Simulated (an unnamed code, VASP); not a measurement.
# C (Diamond) in two plane-wave programs, part 2 of 2

Wanted: the spread between two codes on one cell, functional and k mesh. The cell is taken from a series of runs on this material, whose earlier steps may have relaxed, scaled, displaced or heated it; both programs get it as it stands.

VASP 6.6.1 and the unnamed code.

So far: Set-up; VASP: zone-centre phonons, LDA.

## 3. The unnamed code: zone-centre phonons, LDA

Level of this step: the unnamed code beside VASP: Kohn-Sham DFT, plane waves, LDA (unnamed code).

Unnamed-code runs on norm-conserving files, of PseudoDojo where its log says so.

The same cell, functional (in two slightly different forms) and mesh now go to the unnamed code.

Input file input.yaml:

```yaml
crystal:
  lattice:
    - [-1.7687558078, 0.0, 1.7687558078]
    - [0.0, 1.7687558078, 1.7687558078]
    - [-1.7687558078, 1.7687558078, 0.0]
  atoms:
    - { symbol: C, position: [0.5, 0.5, 0.5] }
    - { symbol: C, position: [0.25, 0.25, 0.25] }
kpoints:
  mp_grid: { grid: [12, 12, 12] }
hamiltonian:
  xc: lda
  pseudopotentials: { kind: nc, accuracy: standard }
scf:
  occupations: { method: fixed }
output:
  eigenvalues: true
basis:
  ecutwfc: 1115.667
phonons:
  method: dfpt
  dielectric: true
  rigid_motions: translations
  raman: true
```

Run with:

```
$ dft run input.yaml --threads 2 --pin off --max-ram 4096MiB --backend cpu --events-out ev --progress --plain --runs-dir out
```

The log of the run:

```text
Engine: dft, x86_64-unknown-linux-gnu
Pseudopotentials: kind: nc
Pseudopotential: C, nc, valence charge 4, recommended cutoff 1115.666836 eV (normal), C.nc.paw (PseudoDojo's, or run here from an input of PseudoDojo's; its table is named by hamiltonian.pseudopotentials.accuracy)
Functional definition: SPW92
  exchange = slater_x
  correlation = pw_c
Crystal: 2 atoms, lattice volume = 11.067 Å³
Basis set: ecut = 1115.667 eV, 941 PW (Γ), exchange–correlation on 64×64×64 points (8 copies of the dense FFT grid, shifted against one another)
Bands: 8, of which v1, the nominal top of the filled ones, is band 4 counted from 1 (3 counted from 0)
Symmetry: 48 space group operations
k-points: 280 of 1728 (irreducible under 4 space group operations, time reversal used)
Non-local potential: C, projectors of the file, l = 0: 2, l = 1: 2
Initial density: superposition of atomic densities (chi_scale 0.1, normalization cell)
Initial wavefunctions: pseudopotential atomic-orbital guess
Functional: x = slater, c = lda
SCF iter   1: F=—  HF=-329.097238 eV  |F-HF|=—  |Δ(HF+E_count)|=         —  Δρ=1.50e-1  dr2=1.79e0  ethr=3.10e-3  ⟨swp⟩=5.1  Hψ=14550  notcnv=0  defer=455
preconditioner: auto → none  [insulator: Δε(μ)=5.069 eV  Ē_g=19.946 eV  n_scr=0 (ndim 8)  ℏωp=31.6 eV  f_vac=0.000  ε∞_Penn≈3.5]
SCF iter   2: F=—  HF=-328.379191 eV  |F-HF|=—  |Δ(HF+E_count)|=   7.18e-1  Δρ=5.61e-2  dr2=2.23e-1  ethr=3.10e-3  ⟨swp⟩=2.6  Hψ=6080  notcnv=0  defer=479
SCF iter   3: F=—  HF=-328.289584 eV  |F-HF|=—  |Δ(HF+E_count)|=   8.96e-2  Δρ=6.03e-3  dr2=1.16e-3  ethr=2.79e-3  ⟨swp⟩=3.8  Hψ=4372  notcnv=0  defer=534
SCF iter   4: F=—  HF=-328.289401 eV  |F-HF|=—  |Δ(HF+E_count)|=   1.83e-4  Δρ=1.41e-4  dr2=5.94e-7  ethr=1.45e-5  ⟨swp⟩=2.0  Hψ=2889  notcnv=0  defer=555
SCF iter   5: F=—  HF=-328.289405 eV  |F-HF|=—  |Δ(HF+E_count)|=   3.87e-6  Δρ=6.33e-5  dr2=9.15e-8  ethr=7.42e-9  ⟨swp⟩=2.8  Hψ=3708  notcnv=0  defer=518
SCF iter   6: F=—  HF=-328.289405 eV  |F-HF|=—  |Δ(HF+E_count)|=   5.60e-9  Δρ=1.80e-5  dr2=8.62e-9  ethr=1.14e-9  ⟨swp⟩=1.1  Hψ=2306  notcnv=0  defer=518
SCF iter   7: F=—  HF=-328.289405 eV  |F-HF|=—  |Δ(HF+E_count)|=   1.58e-9  Δρ=8.39e-6  dr2=1.80e-9  ethr=1.08e-10  ⟨swp⟩=1.1  Hψ=2311  notcnv=0  defer=518
SCF iter   8: F=-328.289405 eV  HF=-328.289405 eV  |F-HF|=2.00e-11  |Δ(HF+E_count)|=  3.89e-10  Δρ=1.68e-6  dr2=7.74e-11  ethr=1.25e-12  ⟨swp⟩=8.1  Hψ=14476  notcnv=0
SCF 1 converged in 8 iterations: F = -328.289405 eV  dr2 = 7.74e-11
NSCF: frozen V_eff on 2 k-points
DFPT response loops at Γ: preconditioner auto → none (the input reference at scf.mixing.eps_inf says where Resta's filter doesn't serve); β = 0.50; Broyden in place of MSR1
── the response to a field inside a basis, on 12×12×12 k-points: an SCF that follows is theirs, and a resumed run solves both again ──
Bands: 5, of which v1, the nominal top of the filled ones, is band 4 counted from 1 (3 counted from 0)
k-points: 182
Initial density: handed on by an earlier stage of this run
Initial wavefunctions: pseudopotential atomic-orbital guess (no wavefunctions were taken with the density)
Eigensolver: Dense (182 Hₖ)
SCF iter   1: F=—  HF=-328.288932 eV  |F-HF|=—  |Δ(HF+E_count)|=         —  Δρ=1.14e-4  dr2=1.13e-7  ethr=1.00e-1
preconditioner: auto → none  [insulator: Δε(μ)=4.355 eV  Ē_g=16.164 eV  n_scr=0 (ndim 8)  ℏωp=31.6 eV  f_vac=0.000  ε∞_Penn≈4.8]
SCF iter   2: F=—  HF=-328.288932 eV  |F-HF|=—  |Δ(HF+E_count)|=   1.36e-7  Δρ=5.73e-5  dr2=2.85e-8  ethr=1.42e-9
SCF iter   3: F=-328.288932 eV  HF=-328.288932 eV  |F-HF|=3.98e-13  |Δ(HF+E_count)|=   4.59e-8  Δρ=1.72e-7  dr2=7.08e-13  ethr=3.56e-10
SCF 1 converged in 3 iterations: F = -328.288932 eV  dr2 = 7.08e-13
DFPT response loops at Γ: mixed as the last ones told, above
DFPT response loops at Γ: mixed as the last ones told, above
SCF converged after 8 iterations
Free energy (F): -328.289405 eV
Harris-Foulkes:  -328.289405 eV  (|F-HF|=2.00e-11)
Internal energy: -328.289405 eV  (E = F + TS)
E sigma→0 (E₀):  -328.289405 eV
Fermi energy:    13.578675 eV
--- Per-component energies (eV) ---
  E_band       = 36.019429
  E_kinetic    = 234.195984
  E_local      = -100.655876  (includes V_loc(G=0)·N_el)
  E_nonlocal   = -18.210122
  E_hartree    = 25.703262
  E_xc         = -118.486288
  E_vxc        = -130.717060  (∫ρ·V_xc dr)
  E_ewald      = -350.836364
  E_smearing   = -0.000000  (= −TS)
  E_closure    = 0.000000  (closes the sum)
  Σ components = -328.289405   (vs F -328.289405, Δ=0.00e0)
--- Band table (eV; the first three rows and the last of 280) ---
  k-point 0: bands = ["-8.1029", "13.5787", "13.5787", "13.5787", "19.2086", "19.2086", "19.2086", "27.6622"]
  k-point 1: bands = ["-7.9077", "12.3387", "13.2462", "13.2462", "19.6418", "19.6418", "19.9588", "27.7754"]
  k-point 2: bands = ["-7.3241", "9.7805", "12.5263", "12.5263", "20.5788", "20.5788", "21.1447", "28.0964"]
  k-point 279: bands = ["0.7657", "0.7657", "7.1092", "7.1092", "18.3965", "18.3965", "30.5629", "30.5629"]
--- Phonons (Γ-DFPT): 1 representative perturbation + reference, on 280 of 1728 k-points (Σ response iterations 3) ---
  k mesh reduced under 4 symmetry operations, with k and −k counted as one. Each operation leaves every solved perturbation unchanged. A smaller set is not considered because the run solves the response to a homogeneous field
  ASR residual: 5.156e-4 → 0.000e0 eV/Å²; symmetrization residual: 4.263e-14 eV/Å²
  ASR residual per site (eV/Å²): 5.16e-4 5.16e-4
  Γ frequencies (cm⁻¹): 0.00 0.00 0.00 1321.95 1321.95 1321.95
  ε∞ (high-frequency dielectric tensor):
        5.704452     0.000000    -0.000000
        0.000000     5.704452     0.000000
       -0.000000     0.000000     5.704452
  ε⁰ (static dielectric tensor: ions relaxed, cell fixed):
        5.704452     0.000000    -0.000000
        0.000000     5.704452     0.000000
       -0.000000     0.000000     5.704452
  ε⁰ − ε∞ (ionic part):
        0.000000     0.000000     0.000000
        0.000000     0.000000    -0.000000
        0.000000    -0.000000     0.000000
  softest optical mode at Γ: 1321.95 cm⁻¹; the repairs (sum rule, projections) moved no ω² at Γ by more than (3.42 cm⁻¹)²
  Born effective charges Z* (e; rows j = field, columns β = displacement):
    site 0:
         0.00000    0.00000   -0.00000
         0.00000    0.00000    0.00000
         0.00000   -0.00000   -0.00000
    site 1:
        -0.00000   -0.00000    0.00000
        -0.00000    0.00000   -0.00000
        -0.00000    0.00000    0.00000
  Z* charge neutrality: 1.044e-4 e pre-enforcement
  solved inside a basis spanned on kpoints, on 12×12×12 k-points transformed towards the longest dipole: ε∞ is read to err by 1.4e-2, Z* by 4.1e-3 e (field_mesh: kpoints solves on kpoints)
  Raman tensors (in the event stream and the table raman_tensors.tsv): an entry may err by 1.5e-4 Å², one of the second-order susceptibility by 7.4e-21 pm/V (basis, points and sum rule); their sum over the sites missed zero by 2.405e-16 Å² ahead of its enforcement
  optical modes at Γ without the LO–TO term, one row a degenerate level:
      ω (cm⁻¹)  modes    IR ((D/Å)²/amu)  static Raman (Å⁴/amu)  depolarisation
       1321.95      3             0.0000               211.1773           0.750
  optical modes at Γ + LO–TO along q̂ = [1.0000, 0.0000, 0.0000]:
      ω (cm⁻¹)  modes    IR ((D/Å)²/amu)  static Raman (Å⁴/amu)  depolarisation
       1321.95      3             0.0000               211.1773           0.750
  optical modes at Γ + LO–TO along q̂ = [0.0000, 1.0000, 0.0000]:
      ω (cm⁻¹)  modes    IR ((D/Å)²/amu)  static Raman (Å⁴/amu)  depolarisation
       1321.95      3             0.0000               211.1773           0.750
  optical modes at Γ + LO–TO along q̂ = [0.0000, 0.0000, 1.0000]:
      ω (cm⁻¹)  modes    IR ((D/Å)²/amu)  static Raman (Å⁴/amu)  depolarisation
       1321.95      3             0.0000               211.1773           0.750
```

The job ended after 42 s (2 threads of Intel Xeon Platinum 8375C at 2.90GHz (Ice Lake), shared host; peak memory 0.76 GiB).

The column dr2 measures how far the density is from self-consistency, as an energy; F and HF (Harris–Foulkes) agree once it is small.

## 4. Side by side

Known differences besides the potentials themselves: fixed occupations in the unnamed code, narrow Gaussian smearing in VASP; VASP's response is taken on the typed mesh, the unnamed code refines its own for the field response alone; the cutoff is 1115.67 eV in the unnamed code and 600 eV in VASP; VASP's log shows a relativistic correction to its local exchange, the unnamed code's none. Total energies have different zeros and are not compared.

The two programs side by side:

```tsv
quantity	unnamed code	VASP	difference
ε∞ xx	5.70	5.77	-1.07 %
ε∞ yy	5.70	5.77	-1.07 %
ε∞ zz	5.70	5.77	-1.07 %
Born charge of C1 (mean of the diagonal) (e)	0.00	0.00	0.00
optical mode 1 to 3 (cm⁻¹)	1322.0	1319.9	+0.16 %
```

Modes are paired by rising frequency, not by their patterns, so a pair may set unlike modes beside each other; they are those without the splitting of longitudinal modes.

## 5. Results

```json
{
 "r.m.s. difference of the optical zone-centre modes, each program's sorted by frequency (zone-centre phonons, LDA)": "2.1 cm⁻¹",
 "difference in ε∞ xx (zone-centre phonons, LDA)": "-1.1 %"
}
```

What this shows: The r.m.s. difference of the optical zone-centre modes, each program's sorted by frequency is 2.1 cm⁻¹ (zone-centre phonons, LDA). Among the rows given in per cent, the largest difference of the zone-centre phonons, LDA pair is in ε∞ xx, -1.1 %. How closely two codes agree says nothing of how well the functional describes the real material.

[Lines on the potential files, build, host, timing and source positions are cut from VASP's logs without a mark.]

[Logs are printed without paths, hosts, clocks, repeated set-up lines and the standing remarks that a program may print on its own settings, such as how far it seeks lower states.]

[Hosts, paths, dates, database ids (printed as entryN), source tags and the programs' standing remarks are cut or masked in the printed files.]

[VASP runs that did not converge can be left out without a line of their own.]
